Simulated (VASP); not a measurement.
# ReB2 (P6_3/mmc) in VASP: single point with r2SCAN

Aim: the single point of ReB2 with r2SCAN.

All numbers are computed with VASP 6.6.1; they aren't measurements. Logs are shortened: lines on timing, memory, paths and dates and some standing lists are left out, and cuts for length are marked.

## 1. Starting point

It takes space group P6_3/mmc (No. 194, hexagonal). The conventional cell has a = 2.935 Å, b = 2.935 Å, c = 7.514 Å, α = 90.00°, β = 90.00°, γ = 120.00°. Re (site symmetry -6m2) is surrounded by 8 B at 2.24 to 2.27 Å. B (site symmetry 3m) is surrounded by 3 B at 1.84 Å.

## 2. Single point, r2SCAN

POSCAR

```
ReB2
1.0
    2.9353574867      0.0000000000      0.0000000000
   -1.4676787433      2.5420941527      0.0000000000
    0.0000000000      0.0000000000      7.5139072548
Re B
2 4
Direct
    0.3333333333      0.6666666667      0.2500000000
    0.6666666667      0.3333333333      0.7500000000
    0.3333333333      0.6666666667      0.5480382360
    0.6666666667      0.3333333333      0.0480382360
    0.3333333333      0.6666666667      0.9519617640
    0.6666666667      0.3333333333      0.4519617640
```

INCAR.step1

```
  PREC = Accurate
  ENCUT = 520
  ISMEAR = 0
  SIGMA = 0.1
  LREAL = False
  LASPH = True
  NELM = 100
  NBANDS = 22
  GGA = PE
  ALGO = Normal
  EDIFF = 1E-4
  LWAVE = True
  LCHARG = False
```

INCAR.step2

```
  PREC = Accurate
  ENCUT = 520
  EDIFF = 1E-6
  ISMEAR = 0
  SIGMA = 0.1
  LREAL = False
  LASPH = True
  NELM = 100
  ALGO = Normal
  ISIF = 2
  LWAVE = False
  LCHARG = False
  METAGGA = R2SCAN
  LMIXTAU = True
  NBANDS = 22
  ISTART = 1
```

KPOINTS

```
regular mesh
0
Gamma
  15 15 6
```

Potentials or basis: VASP PAW PBE potentials, release 64 (Re, B).

On the command line:

```bash
> cat potpaw_PBE.64/Re/POTCAR potpaw_PBE.64/B/POTCAR > POTCAR
> cp INCAR.step1 INCAR
> mpirun -np 1 vasp_std > vasp.out
> cp INCAR.step2 INCAR
> mpirun -np 1 vasp_std > vasp.out
```

OUTCAR:

```text
PREC = Accurate
   ENCUT = 520
   EDIFF = 1E-6
   ISMEAR = 0
   LREAL = False
   LASPH = True
   NELM = 100
   ISIF = 2
   METAGGA = R2SCAN
   ISTART = 1

 ion  position               nearest neighbor table
   1  0.333  0.667  0.250-   3 2.24   5 2.24   4 2.27   6 2.27   4 2.27   6 2.27   4 2.27   6 2.27

   2  0.667  0.333  0.750-   4 2.24   6 2.24   3 2.27   5 2.27   3 2.27   5 2.27   5 2.27   3 2.27

   3  0.333  0.667  0.548-   6 1.84   6 1.84   6 1.84   1 2.24   2 2.27   2 2.27   2 2.27
   4  0.667  0.333  0.048-   5 1.84   5 1.84   5 1.84   2 2.24   1 2.27   1 2.27   1 2.27
   5  0.333  0.667  0.952-   4 1.84   4 1.84   4 1.84   1 2.24   2 2.27   2 2.27   2 2.27
   6  0.667  0.333  0.452-   3 1.84   3 1.84   3 1.84   2 2.24   1 2.27   1 2.27   1 2.27

  LATTYP: Found a hexagonal cell.
 ALAT       =     2.9353574867
 C/A-ratio  =     2.5597929005

  Lattice vectors:

 A1 = (   2.9353574867,   0.0000000000,   0.0000000000)
 A2 = (  -1.4676787433,   2.5420941527,   0.0000000000)
 A3 = (   0.0000000000,   0.0000000000,   7.5139072548)

Analysis of symmetry for initial positions (statically):
=====================================================================
 Subroutine PRICEL returns:
 Original cell was already a primitive cell.

 Routine SETGRP: Setting up the symmetry group for a
 hexagonal supercell.

 Subroutine GETGRP returns: Found 24 space group operations
 (whereof 12 operations were pure point group operations)
 out of a pool of 24 trial point group operations.

The static configuration has the point symmetry D_3d.
 The point group associated with its full space group is D_6h.

Analysis of symmetry for dynamics (positions and initial velocities):
=====================================================================
 Subroutine PRICEL returns:
 Original cell was already a primitive cell.

 Routine SETGRP: Setting up the symmetry group for a
 hexagonal supercell.

 Subroutine GETGRP returns: Found 24 space group operations
 (whereof 12 operations were pure point group operations)
 out of a pool of 24 trial point group operations.

The dynamic configuration has the point symmetry D_3d.
 The point group associated with its full space group is D_6h.

 Subroutine INISYM returns: Found 24 space group operations
 (whereof 12 operations are pure point group operations),
 and found     1 'primitive' translations

----------------------------------------------------------------------------------------

                                     Primitive cell

  volume of cell :      56.0684

  direct lattice vectors                    reciprocal lattice vectors
     2.935357487  0.000000000  0.000000000     0.340674008  0.196688230  0.000000000
    -1.467678743  2.542094153  0.000000000     0.000000000  0.393376460  0.000000000
     0.000000000  0.000000000  7.513907255     0.000000000  0.000000000  0.133086551

  length of vectors
     2.935357487  2.935357487  7.513907255     0.393376460  0.393376460  0.133086551

  position of ions in fractional coordinates (direct lattice)
     0.333333333  0.666666667  0.250000000
     0.666666667  0.333333333  0.750000000
     0.333333333  0.666666667  0.548038236
     0.666666667  0.333333333  0.048038236
     0.333333333  0.666666667  0.951961764
     0.666666667  0.333333333  0.451961764

  ion indices of the primitive-cell ions
   primitive index   ion index
                 1           1
                 2           2
                 3           3
                 4           4
                 5           5
                 6           6

----------------------------------------------------------------------------------------

 KPOINTS: regular mesh

Automatic generation of k-mesh.
 Grid dimensions read from file:
 generate k-points for:   15   15    6

 Generating k-lattice:

  Cartesian coordinates                     Fractional coordinates (reciprocal lattice)
     0.022711601  0.013112549  0.000000000     0.066666667  0.000000000  0.000000000
     0.000000000  0.026225097  0.000000000     0.000000000  0.066666667  0.000000000
     0.000000000  0.000000000  0.022181092     0.000000000  0.000000000  0.166666667

  Length of vectors
     0.026225097  0.026225097  0.022181092

  Shift w.r.t. Gamma in fractional coordinates (k-lattice)
     0.000000000  0.000000000  0.000000000

 Subroutine IBZKPT returns following result:
 ===========================================

 Found    108 irreducible k-points:

 Following reciprocal coordinates:
            Coordinates               Weight
  0.000000  0.000000  0.000000      1.000000
  0.066667 -0.000000  0.000000      6.000000
  0.133333  0.000000  0.000000      6.000000
  0.200000  0.000000  0.000000      6.000000
  0.266667  0.000000  0.000000      6.000000
  0.333333 -0.000000  0.000000      6.000000
[... 16 lines left out ...]
  0.333333  0.200000  0.000000     12.000000
  0.400000  0.200000  0.000000      6.000000
 [... further k-points ...]
   k-points           NKPTS =    108   k-points in BZ     NKDIM =    108   number of bands    NBANDS=     22
   number of dos      NEDOS =    301   number of ions     NIONS =      6
   total plane-waves  NPLWV =  32256
   dimension x,y,z NGX =    24 NGY =   24 NGZ =   56
   dimension x,y,z NGXF=    48 NGYF=   48 NGZF=  112
   ions per type =               2   4
   NGX,Y,Z   is equivalent  to a cutoff of  13.59, 13.59, 12.39 a.u.
   NGXF,Y,Z  is equivalent  to a cutoff of  27.19, 27.19, 24.78 a.u.
 SYSTEM =  unknown system
   PREC   = accura    normal or accurate (medium, high low for compatibility)
   ISTART =      1    job   : 0-new  1-cont  2-samecut
   ICHARG =      0    charge: 1-file 2-atom 10-const
   ISPIN  =      1    spin polarized calculation?
   LNONCOLLINEAR =      F non collinear calculations
   LSORBIT =      F    spin-orbit coupling
   LASPH  =      T    aspherical Exc in radial PAW
   ENCUT  =  520.0 eV  38.22 Ry    6.18 a.u.   5.46  5.46 13.97*2*pi/ulx,y,z
   NELM   =    100;   NELMIN=  2; NELMDL=  0     # of ELM steps
   EDIFF  = 0.1E-05   stopping-criterion for ELM
   LREAL  =      F    real-space projection
   EDIFFG = 0.1E-04   stopping-criterion for IOM
   NSW    =      0    number of steps for IOM
   IBRION =     -1    ionic relax: 0-MD 1-quasi-New 2-CG
   NFREE  =      0    steps in history (QN), initial steepest desc. (CG)
   ISIF   =      2    stress and relaxation
   ISYM   =      2    0-nonsym 1-usesym 2-fastsym
   POTIM  = 0.5000    time-step for ionic-motion
   TEBEG  =    0.0;   TEEND  =   0.0 temperature during run
   PSTRESS=    0.0 pullay stress
   NELECT =      26.0000    total number of electrons
   NUPDOWN=      -1.0000    fix difference up-down
   EMIN   =  10.00;   EMAX   =-10.00  energy-range for DOS
   EFERMI =   0.00;   METHOD = LEGACY
   ISMEAR =     0;   SIGMA  =   0.10  broadening in eV -4-tet -1-fermi 0-gaus
   EFERMI_NEDOS =   21; number of points for ismear=-14 and -15
   IALGO  =     38    algorithm
   IMIX   =      4    mixing-type and parameters
     AMIX     =   0.40;   BMIX     =  1.00
     AMIX_MAG =   1.60;   BMIX_MAG =  1.00
  volume/ion in A,a.u.               =       9.34        63.06
  Fermi-wavevector in a.u.,A,eV,Ry     =   1.267145  2.394558 21.846297  1.605658
  Thomas-Fermi vector in A             =   2.400309
   LORBIT       =      0    0 simple, 1 ext, 2 COOP (PROOUT), +10 PAW based schemes
   METAGGA = R2SCAN    functional components
   LHFCALC =     F    Hartree Fock is set to
   AEXX    =    0.0000 exact exchange contribution
   IVDW    =     0    specifies the selected vdW correction
   LEPSILON=     F    determine dielectric tensor
   LRPA    =     F    only Hartree local field effects (RPA)
 non-spin polarized calculation
 Gauss-broadening in eV      SIGMA  =   0.10
  energy-cutoff  :      520.00
  volume of cell :       56.07
 maximum number of plane-waves:      1554
 NGX is ok and might be reduce to    24
   NGX = 11   NGY = 11   NGZ = 27

 number of electron      26.0000000 magnetization

 Free energy of the ion-electron system (eV)
  ---------------------------------------------------
  ext. energy  EPLUGINS =         0.00000000
  ---------------------------------------------------
  free energy    TOTEN  =      -136.88922826 eV

  energy without entropy =     -136.88294178  energy(sigma->0) =     -136.88608502

 E-fermi :   7.6108     XC(G=0): -14.0174

 val. band max:        7.5977121657   @ k =   0.0667   0.0667   0.0000
 cond. band min:       7.6170279042   @ k =   0.2000   0.2000   0.3333
 fundamental gap:      0.0193157385
 Fermi energy:         7.6107573629

 k-point     1 :       0.0000    0.0000    0.0000
  band No.  band energies     occupation
      1      -7.1543      2.00000
      2      -4.9373      2.00000
      3      -2.6394      2.00000
      4       0.5819      2.00000
      5       4.0208      2.00000
      6       4.0315      2.00000
[... 14 lines left out ...]
     21      14.6556      0.00000
     22      14.6557      0.00000

 k-point     2 :       0.0667   -0.0000    0.0000
  band No.  band energies     occupation
      1      -7.0548      2.00000
      2      -4.8782      2.00000
      3      -2.4952      2.00000
      4       0.7050      2.00000
      5       3.7362      2.00000
      6       3.9666      2.00000
[... 14 lines left out ...]
     21      14.6456      0.00000
     22      14.9509      0.00000

 k-point     3 :       0.1333    0.0000    0.0000
  band No.  band energies     occupation
      1      -6.7611      2.00000
      2      -4.7010      2.00000
      3      -2.0807      2.00000
      4       1.0481      2.00000
      5       3.0912      2.00000
      6       3.6405      2.00000
[... 14 lines left out ...]
     21      14.5515      0.00000
     22      15.7608      0.00000

 k-point     4 :       0.2000    0.0000    0.0000
  band No.  band energies     occupation
      1      -6.2873      2.00000
      2      -4.4071      2.00000
      3      -1.4554      2.00000
      4       1.5042      2.00000
      5       2.2902      2.00000
      6       2.9543      2.00000
[... 14 lines left out ...]
     21      14.6359      0.00000
     22      16.9463      0.00000

 k-point     5 :       0.2667    0.0000    0.0000
  band No.  band energies     occupation
      1      -5.6539      2.00000
      2      -3.9984      2.00000
      3      -0.7397      2.00000
      4       1.4091      2.00000
      5       1.6645      2.00000
      6       2.2687      2.00000
[... 14 lines left out ...]
     21      15.2601      0.00000
     22      16.5361      0.00000

 k-point     6 :       0.3333   -0.0000    0.0000
  band No.  band energies     occupation
      1      -4.8891      2.00000
      2      -3.4784      2.00000
      3      -0.1484      2.00000
      4       0.4901      2.00000
      5       0.8607      2.00000
      6       2.1780      2.00000
[... 14 lines left out ...]
     21      15.3561      0.00000
     22      15.7045      0.00000

 k-point     7 :       0.4000   -0.0000    0.0000
  band No.  band energies     occupation
      1      -4.0413      2.00000
      2      -2.8525      2.00000
      3      -0.4264      2.00000
      4      -0.3720      2.00000
      5       0.4181      2.00000
      6       2.0627      2.00000
[... 324 lines left out ...]
      6       2.0973      2.00000
[... 14 lines left out ...]
     21      15.6773      0.00000
     22      15.9972      0.00000

 k-point    21 :       0.2000    0.2000    0.0000
  band No.  band energies     occupation
      1      -4.7000      2.00000
      2      -3.3559      2.00000
      3       0.3106      2.00000
      4       0.8740      2.00000
      5       1.2043      2.00000
      6       2.1710      2.00000
[... 14 lines left out ...]
     21      15.8263      0.00000
     22      16.7178      0.00000

 k-point    22 :       0.2667    0.2000    0.0000
  band No.  band energies     occupation
      1      -3.8975      2.00000
      2      -2.7779      2.00000
      3       0.2657      2.00000
      4       0.3688      2.00000
      5       0.8870      2.00000
      6       1.6472      2.00000
[... 14 lines left out ...]
     21      15.6903      0.00000
     22      16.1271      0.00000

 k-point    23 :       0.3333    0.2000    0.0000
  band No.  band energies     occupation
      1      -3.0460      2.00000
      2      -2.0951      2.00000
      3      -0.5375      2.00000
      4      -0.5064      2.00000
      5       1.1188      2.00000
      6       1.3329      2.00000
[... 14 lines left out ...]
     21      15.7638      0.00000
     22      16.3234      0.00000

 k-point    24 :       0.4000    0.2000    0.0000
  band No.  band energies     occupation
      1      -2.5089      2.00000
      2      -1.3297      2.00000
      3      -1.3193      2.00000
      4      -1.1010      2.00000
      5       1.1454      2.00000
      6       1.2434      2.00000
[... 14 lines left out ...]
     21      16.4023      0.00000
     22      16.5578      0.00000

 [... further k-points ...]
[... 5 lines left out ...]
  --------------------------------------------------------------------------------------
  -------------------------------------------------------------------------------------
  Total       -3.0095040     -3.0095040     -2.7322768     -0.0000000     -0.0000000      0.0000000
  in kB      -85.9977402    -85.9977402    -78.0758655     -0.0000000     -0.0000000      0.0000000
  external PRESSURE =     -83.3571153 kB  Pullay stress =       0.0000000 kB

 VOLUME and BASIS-vectors are now :
 -----------------------------------------------------------------------------
  energy-cutoff  :      520.00
  volume of cell :       56.07
      direct lattice vectors                 reciprocal lattice vectors
     2.935357487  0.000000000  0.000000000     0.340674008  0.196688230  0.000000000
    -1.467678743  2.542094153  0.000000000     0.000000000  0.393376460  0.000000000
     0.000000000  0.000000000  7.513907255     0.000000000  0.000000000  0.133086551

 POSITION                                       TOTAL-FORCE (eV/Angst)
 -----------------------------------------------------------------------------------
     -0.00000      1.69473      1.87848         0.000000     -0.000000      0.000000
      1.46768      0.84736      5.63543        -0.000000      0.000000      0.000000
     -0.00000      1.69473      4.11791         0.000000      0.000000     -0.006016
      1.46768      0.84736      0.36095         0.000000      0.000000     -0.006016
     -0.00000      1.69473      7.15295        -0.000000      0.000000      0.006016
      1.46768      0.84736      3.39600         0.000000      0.000000      0.006016
 -----------------------------------------------------------------------------------
    total drift:                               -0.000000      0.000000     -0.000000

  FREE ENERGIE OF THE ION-ELECTRON SYSTEM (eV)
  ---------------------------------------------------
  free  energy   TOTEN  =      -136.8892282566 eV

  energy  without entropy=     -136.8829417830  energy(sigma->0) =     -136.88608502
```

It took 6.5 min on 1 thread of Intel Xeon Platinum 8559C (Emerald Rapids), shared host; peak memory 0.25 GiB.

What came out:

```yaml
Free_energy: -136.8892 eV
Pressure: -8.3 GPa
Largest_force: 0.006 eV/Å
Band_gap_on_the_k_mesh: none (metal or under the smearing width)
```

Forces on the atoms (eV/Å):
```
Re   0.000  0.000  0.000
Re   0.000  0.000  0.000
B    0.000  0.000 -0.006
B    0.000  0.000 -0.006
B    0.000  0.000  0.006
B    0.000  0.000  0.006
```

Levels at points of the mesh, in eV from the Fermi level:
```tsv
k point	band 11	band 12	band 13	band 14	band 15	band 16
(0.00, 0.00, 0.00)	-2.23	-2.23	0.12	0.12	2.53	2.53
(0.00, 0.00, 0.50)	-1.06	-1.06	-1.06	-1.06	3.93	3.93
```

Caveat: the PAW data sets were made with another functional, which shifts forces and pressure a little.
